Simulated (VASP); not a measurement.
# YbTl3 (Pm-3m) in VASP: single point with PBEsol

Aim: the single point of YbTl3 with PBEsol.

Program: VASP 6.6.1. These are calculated values, not measurements. Logs are shortened: lines on timing, memory, paths and dates and some standing lists are left out, and cuts for length are marked.

### 1 The cell of the first run

Symmetry: Pm-3m, No. 221, cubic system. Conventional cell: a = 4.860 Å, b = 4.860 Å, c = 4.860 Å, α = 90.00°, β = 90.00°, γ = 90.00°. Within 4.5 Å of Yb (site symmetry m-3m) lie 12 Tl at 3.44 Å. Within 4.5 Å of Tl (site symmetry 4/mmm) lie 4 Yb at 3.44 Å and 8 Tl at 3.44 Å.

### 2 Single point, PBEsol

File INCAR:

```
ALGO = Normal
EDIFF = 1E-7
ENCUT = 520
GGA = PS
ISIF = 2
ISMEAR = 1
LASPH = True
LCHARG = True
LELF = True
LREAL = False
LVHAR = True
LWAVE = False
NBANDS = 40
NELM = 100
PREC = Accurate
SIGMA = 0.1
```

File KPOINTS:

```
k-points
0
Gamma
  5 5 5
```

File POSCAR:

```
YbTl3
1.0
    4.8595360000      0.0000000000      0.0000000000
    0.0000000000      4.8595360000      0.0000000000
    0.0000000000      0.0000000000      4.8595360000
Yb Tl
1 3
Direct
    0.0000000000      0.0000000000      0.0000000000
    0.0000000000      0.5000000000      0.5000000000
    0.5000000000      0.0000000000      0.5000000000
    0.5000000000      0.5000000000      0.0000000000
```

Potentials or basis: VASP PAW PBE potentials, release 64 (Yb, Tl_d).

On the command line:

```
cat potpaw_PBE.64/Yb/POTCAR potpaw_PBE.64/Tl_d/POTCAR > POTCAR
mpirun -np 1 vasp_std > vasp.out
```

OUTCAR:

```text
EDIFF = 1E-7
   ENCUT = 520
   GGA = PS
   ISIF = 2
   ISMEAR = 1
   LASPH = True
   LREAL = False
   NELM = 100
   PREC = Accurate

 ion  position               nearest neighbor table
   1  0.000  0.000  0.000-   2 3.44   3 3.44   4 3.44   2 3.44   3 3.44   2 3.44   4 3.44   2 3.44
                             3 3.44   4 3.44   3 3.44   4 3.44
   2  0.000  0.500  0.500-   1 3.44   3 3.44   4 3.44   1 3.44   4 3.44   1 3.44   3 3.44   1 3.44
                             3 3.44   4 3.44   4 3.44   3 3.44
   3  0.500  0.000  0.500-   1 3.44   2 3.44   4 3.44   1 3.44   4 3.44   2 3.44   4 3.44   4 3.44
                             1 3.44   2 3.44   1 3.44   2 3.44
   4  0.500  0.500  0.000-   1 3.44   2 3.44   3 3.44   2 3.44   3 3.44   1 3.44   3 3.44   3 3.44
                             1 3.44   2 3.44   2 3.44   1 3.44

  LATTYP: Found a simple cubic cell.
 ALAT       =     4.8595360000

  Lattice vectors:

 A1 = (   4.8595360000,   0.0000000000,   0.0000000000)
 A2 = (   0.0000000000,   4.8595360000,   0.0000000000)
 A3 = (   0.0000000000,   0.0000000000,   4.8595360000)

Analysis of symmetry for initial positions (statically):
=====================================================================
 Subroutine PRICEL returns:
 Original cell was already a primitive cell.

 Routine SETGRP: Setting up the symmetry group for a
 simple cubic supercell.

 Subroutine GETGRP returns: Found 48 space group operations
 (whereof 48 operations were pure point group operations)
 out of a pool of 48 trial point group operations.

The static configuration has the point symmetry O_h .

Analysis of symmetry for dynamics (positions and initial velocities):
=====================================================================
 Subroutine PRICEL returns:
 Original cell was already a primitive cell.

 Routine SETGRP: Setting up the symmetry group for a
 simple cubic supercell.

 Subroutine GETGRP returns: Found 48 space group operations
 (whereof 48 operations were pure point group operations)
 out of a pool of 48 trial point group operations.

The dynamic configuration has the point symmetry O_h .

 Subroutine INISYM returns: Found 48 space group operations
 (whereof 48 operations are pure point group operations),
 and found     1 'primitive' translations

----------------------------------------------------------------------------------------

                                     Primitive cell

  volume of cell :     114.7584

  direct lattice vectors                    reciprocal lattice vectors
     4.859536000  0.000000000  0.000000000     0.205780963  0.000000000  0.000000000
     0.000000000  4.859536000  0.000000000     0.000000000  0.205780963  0.000000000
     0.000000000  0.000000000  4.859536000     0.000000000  0.000000000  0.205780963

  length of vectors
     4.859536000  4.859536000  4.859536000     0.205780963  0.205780963  0.205780963

  position of ions in fractional coordinates (direct lattice)
     0.000000000  0.000000000  0.000000000
     0.000000000  0.500000000  0.500000000
     0.500000000  0.000000000  0.500000000
     0.500000000  0.500000000  0.000000000

  ion indices of the primitive-cell ions
   primitive index   ion index
                 1           1
                 2           2
                 3           3
                 4           4

----------------------------------------------------------------------------------------

 KPOINTS: k-points

Automatic generation of k-mesh.
 Grid dimensions read from file:
 generate k-points for:    5    5    5

 Generating k-lattice:

  Cartesian coordinates                     Fractional coordinates (reciprocal lattice)
     0.041156193  0.000000000  0.000000000     0.200000000  0.000000000  0.000000000
     0.000000000  0.041156193  0.000000000     0.000000000  0.200000000  0.000000000
     0.000000000  0.000000000  0.041156193     0.000000000  0.000000000  0.200000000

  Length of vectors
     0.041156193  0.041156193  0.041156193

  Shift w.r.t. Gamma in fractional coordinates (k-lattice)
     0.000000000  0.000000000  0.000000000

 Subroutine IBZKPT returns following result:
 ===========================================

 Found     10 irreducible k-points:

 Following reciprocal coordinates:
            Coordinates               Weight
  0.000000  0.000000  0.000000      1.000000
  0.200000  0.000000  0.000000      6.000000
  0.400000  0.000000  0.000000      6.000000
  0.200000  0.200000  0.000000     12.000000
  0.400000  0.200000  0.000000     24.000000
  0.400000  0.400000  0.000000     12.000000
  0.200000  0.200000  0.200000      8.000000
  0.400000  0.200000  0.200000     24.000000
  0.400000  0.400000  0.200000     24.000000
  0.400000  0.400000  0.400000      8.000000
   k-points           NKPTS =     10   k-points in BZ     NKDIM =     10   number of bands    NBANDS=     40
   number of dos      NEDOS =    301   number of ions     NIONS =      4
   total plane-waves  NPLWV =  46656
   dimension x,y,z NGX =    36 NGY =   36 NGZ =   36
   dimension x,y,z NGXF=    72 NGYF=   72 NGZF=   72
   ions per type =               1   3
   NGX,Y,Z   is equivalent  to a cutoff of  12.32, 12.32, 12.32 a.u.
   NGXF,Y,Z  is equivalent  to a cutoff of  24.63, 24.63, 24.63 a.u.
 SYSTEM =  unknown system
   PREC   = accura    normal or accurate (medium, high low for compatibility)
   ISTART =      0    job   : 0-new  1-cont  2-samecut
   ICHARG =      2    charge: 1-file 2-atom 10-const
   ISPIN  =      1    spin polarized calculation?
   LNONCOLLINEAR =      F non collinear calculations
   LSORBIT =      F    spin-orbit coupling
   LASPH  =      T    aspherical Exc in radial PAW
   ENCUT  =  520.0 eV  38.22 Ry    6.18 a.u.   9.04  9.04  9.04*2*pi/ulx,y,z
   NELM   =    100;   NELMIN=  2; NELMDL= -5     # of ELM steps
   EDIFF  = 0.1E-06   stopping-criterion for ELM
   LREAL  =      F    real-space projection
   EDIFFG = 0.1E-05   stopping-criterion for IOM
   NSW    =      0    number of steps for IOM
   IBRION =     -1    ionic relax: 0-MD 1-quasi-New 2-CG
   NFREE  =      0    steps in history (QN), initial steepest desc. (CG)
   ISIF   =      2    stress and relaxation
   ISYM   =      2    0-nonsym 1-usesym 2-fastsym
   POTIM  = 0.5000    time-step for ionic-motion
   TEBEG  =    0.0;   TEEND  =   0.0 temperature during run
   PSTRESS=    0.0 pullay stress
   NELECT =      63.0000    total number of electrons
   NUPDOWN=      -1.0000    fix difference up-down
   EMIN   =  10.00;   EMAX   =-10.00  energy-range for DOS
   EFERMI =   0.00;   METHOD = LEGACY
   ISMEAR =     1;   SIGMA  =   0.10  broadening in eV -4-tet -1-fermi 0-gaus
   EFERMI_NEDOS =   21; number of points for ismear=-14 and -15
   IALGO  =     38    algorithm
   IMIX   =      4    mixing-type and parameters
     AMIX     =   0.40;   BMIX     =  1.00
     AMIX_MAG =   1.60;   BMIX_MAG =  1.00
  volume/ion in A,a.u.               =      28.69       193.61
  Fermi-wavevector in a.u.,A,eV,Ry     =   1.340480  2.533139 24.448112  1.796886
  Thomas-Fermi vector in A             =   2.468789
   LORBIT       =      0    0 simple, 1 ext, 2 COOP (PROOUT), +10 PAW based schemes
   GGA     = PS    functional components
   LHFCALC =     F    Hartree Fock is set to
   AEXX    =    0.0000 exact exchange contribution
   IVDW    =     0    specifies the selected vdW correction
   LEPSILON=     F    determine dielectric tensor
   LRPA    =     F    only Hartree local field effects (RPA)
 non-spin polarized calculation
 Methfessel and Paxton  Order N= 1 SIGMA  =   0.10
  energy-cutoff  :      520.00
  volume of cell :      114.76
 maximum number of plane-waves:      3100
   NGX = 19   NGY = 19   NGZ = 19

 number of electron      63.0000017 magnetization

 Free energy of the ion-electron system (eV)
  ---------------------------------------------------
  ext. energy  EPLUGINS =         0.00000000
  ---------------------------------------------------
  free energy    TOTEN  =       -12.82673347 eV

  energy without entropy =      -12.88374948  energy(sigma->0) =      -12.84573881

 E-fermi :   5.2122     XC(G=0): -10.4175

 val. band max:        5.1621677811   @ k =   0.0000   0.0000   0.0000
 cond. band min:       5.2238980513   @ k =   0.2000   0.0000   0.0000
 fundamental gap:      0.0617302702
 Fermi energy:         5.2121928660

 k-point     1 :       0.0000    0.0000    0.0000
  band No.  band energies     occupation
      1     -46.3504      2.00000
      2     -18.7061      2.00000
      3     -18.7061      2.00000
      4     -18.7061      2.00000
      5      -6.4294      2.00000
      6      -6.4127      2.00000
[... 32 lines left out ...]
     39       9.2957      0.00000
     40       9.2957      0.00000

 k-point     2 :       0.2000    0.0000    0.0000
  band No.  band energies     occupation
      1     -46.3504      2.00000
      2     -18.7110      2.00000
      3     -18.7063      2.00000
      4     -18.7063      2.00000
      5      -6.3969      2.00000
      6      -6.3745      2.00000
[... 32 lines left out ...]
     39      10.3073      0.00000
     40      10.5335      0.00000

 k-point     3 :       0.4000    0.0000    0.0000
  band No.  band energies     occupation
      1     -46.3503      2.00000
      2     -18.7188      2.00000
      3     -18.7066      2.00000
      4     -18.7066      2.00000
      5      -6.3682      2.00000
      6      -6.2581      2.00000
[... 32 lines left out ...]
     39      10.0096      0.00000
     40      10.0096      0.00000

 k-point     4 :       0.2000    0.2000    0.0000
  band No.  band energies     occupation
      1     -46.3504      2.00000
      2     -18.7115      2.00000
      3     -18.7101      2.00000
      4     -18.7065      2.00000
      5      -6.3542      2.00000
      6      -6.3501      2.00000
[... 32 lines left out ...]
     39       9.8543      0.00000
     40      10.4298      0.00000

 k-point     5 :       0.4000    0.2000    0.0000
  band No.  band energies     occupation
      1     -46.3503      2.00000
      2     -18.7180      2.00000
      3     -18.7104      2.00000
      4     -18.7067      2.00000
      5      -6.3150      2.00000
      6      -6.2536      2.00000
[... 32 lines left out ...]
     39       9.7481      0.00000
     40      10.5632      0.00000

 k-point     6 :       0.4000    0.4000    0.0000
  band No.  band energies     occupation
      1     -46.3503      2.00000
      2     -18.7170      2.00000
      3     -18.7164      2.00000
      4     -18.7070      2.00000
      5      -6.2400      2.00000
      6      -6.2028      2.00000
[... 32 lines left out ...]
     39      10.3561      0.00000
     40      10.9665      0.00000

 k-point     7 :       0.2000    0.2000    0.2000
  band No.  band energies     occupation
      1     -46.3503      2.00000
      2     -18.7120      2.00000
      3     -18.7099      2.00000
      4     -18.7099      2.00000
      5      -6.3645      2.00000
      6      -6.2909      2.00000
[... 32 lines left out ...]
     39      10.3454      0.00000
     40      11.0621      0.00000

 k-point     8 :       0.4000    0.2000    0.2000
  band No.  band energies     occupation
      1     -46.3503      2.00000
      2     -18.7172      2.00000
      3     -18.7108      2.00000
      4     -18.7095      2.00000
      5      -6.3143      2.00000
      6      -6.2332      2.00000
[... 32 lines left out ...]
     39      10.5059      0.00000
     40      10.5466      0.00000

 k-point     9 :       0.4000    0.4000    0.2000
  band No.  band energies     occupation
      1     -46.3502      2.00000
      2     -18.7162      2.00000
      3     -18.7156      2.00000
      4     -18.7098      2.00000
      5      -6.2759      2.00000
      6      -6.2135      2.00000
[... 32 lines left out ...]
     39      10.1976      0.00000
     40      10.6039      0.00000

 k-point    10 :       0.4000    0.4000    0.4000
  band No.  band energies     occupation
      1     -46.3502      2.00000
      2     -18.7150      2.00000
      3     -18.7142      2.00000
      4     -18.7142      2.00000
      5      -6.3025      2.00000
      6      -6.2747      2.00000
[... 32 lines left out ...]
     39      10.3215      0.00000
     40      12.5261      0.00000

------------------------ aborting loop because EDIFF is reached ----------------------------------------

  FORCE on cell =-STRESS in cart. coord.  units (eV):
  Direction    XX          YY          ZZ          XY          YZ          ZX
  --------------------------------------------------------------------------------------
  -------------------------------------------------------------------------------------
  Total       -2.6175822     -2.6175822     -2.6175822      0.0000000     -0.0000000      0.0000000
  in kB      -36.5448760    -36.5448760    -36.5448760      0.0000000     -0.0000000      0.0000000
  external PRESSURE =     -36.5448760 kB  Pullay stress =       0.0000000 kB

 VOLUME and BASIS-vectors are now :
 -----------------------------------------------------------------------------
  energy-cutoff  :      520.00
  volume of cell :      114.76
      direct lattice vectors                 reciprocal lattice vectors
     4.859536000  0.000000000  0.000000000     0.205780963  0.000000000  0.000000000
     0.000000000  4.859536000  0.000000000     0.000000000  0.205780963  0.000000000
     0.000000000  0.000000000  4.859536000     0.000000000  0.000000000  0.205780963

 POSITION                                       TOTAL-FORCE (eV/Angst)
 -----------------------------------------------------------------------------------
      0.00000      0.00000      0.00000         0.000000      0.000000      0.000000
      0.00000      2.42977      2.42977         0.000000      0.000000      0.000000
      2.42977      0.00000      2.42977         0.000000      0.000000      0.000000
      2.42977      2.42977      0.00000         0.000000      0.000000      0.000000
 -----------------------------------------------------------------------------------
    total drift:                                0.000000      0.000000      0.000000

  FREE ENERGIE OF THE ION-ELECTRON SYSTEM (eV)
  ---------------------------------------------------
  free  energy   TOTEN  =       -12.8267334716 eV

  energy  without entropy=      -12.8837494768  energy(sigma->0) =      -12.84573881
```

Wall time 3.2 min (1 thread of Intel Xeon 6975P-C, shared host); peak memory 0.23 GiB.

Results:

```
Free energy : -12.8267 eV
Pressure    : -3.7 GPa
```

Levels at points of the mesh, in eV from the Fermi level:
```tsv
k point	band 29	band 30	band 31	band 32	band 33	band 34
(0.00, 0.00, 0.00)	-0.14	-0.05	-0.05	-0.05	2.59	3.59
```

Caveat: the PAW data sets were made with another functional, which shifts forces and pressure a little; spin-orbit coupling is left out, which moves the levels of the heavy elements; without U or exact exchange the f levels are misplaced, which can shift volumes. Spin polarisation is off, so any magnetic state and its effect on volume and gap are missing.
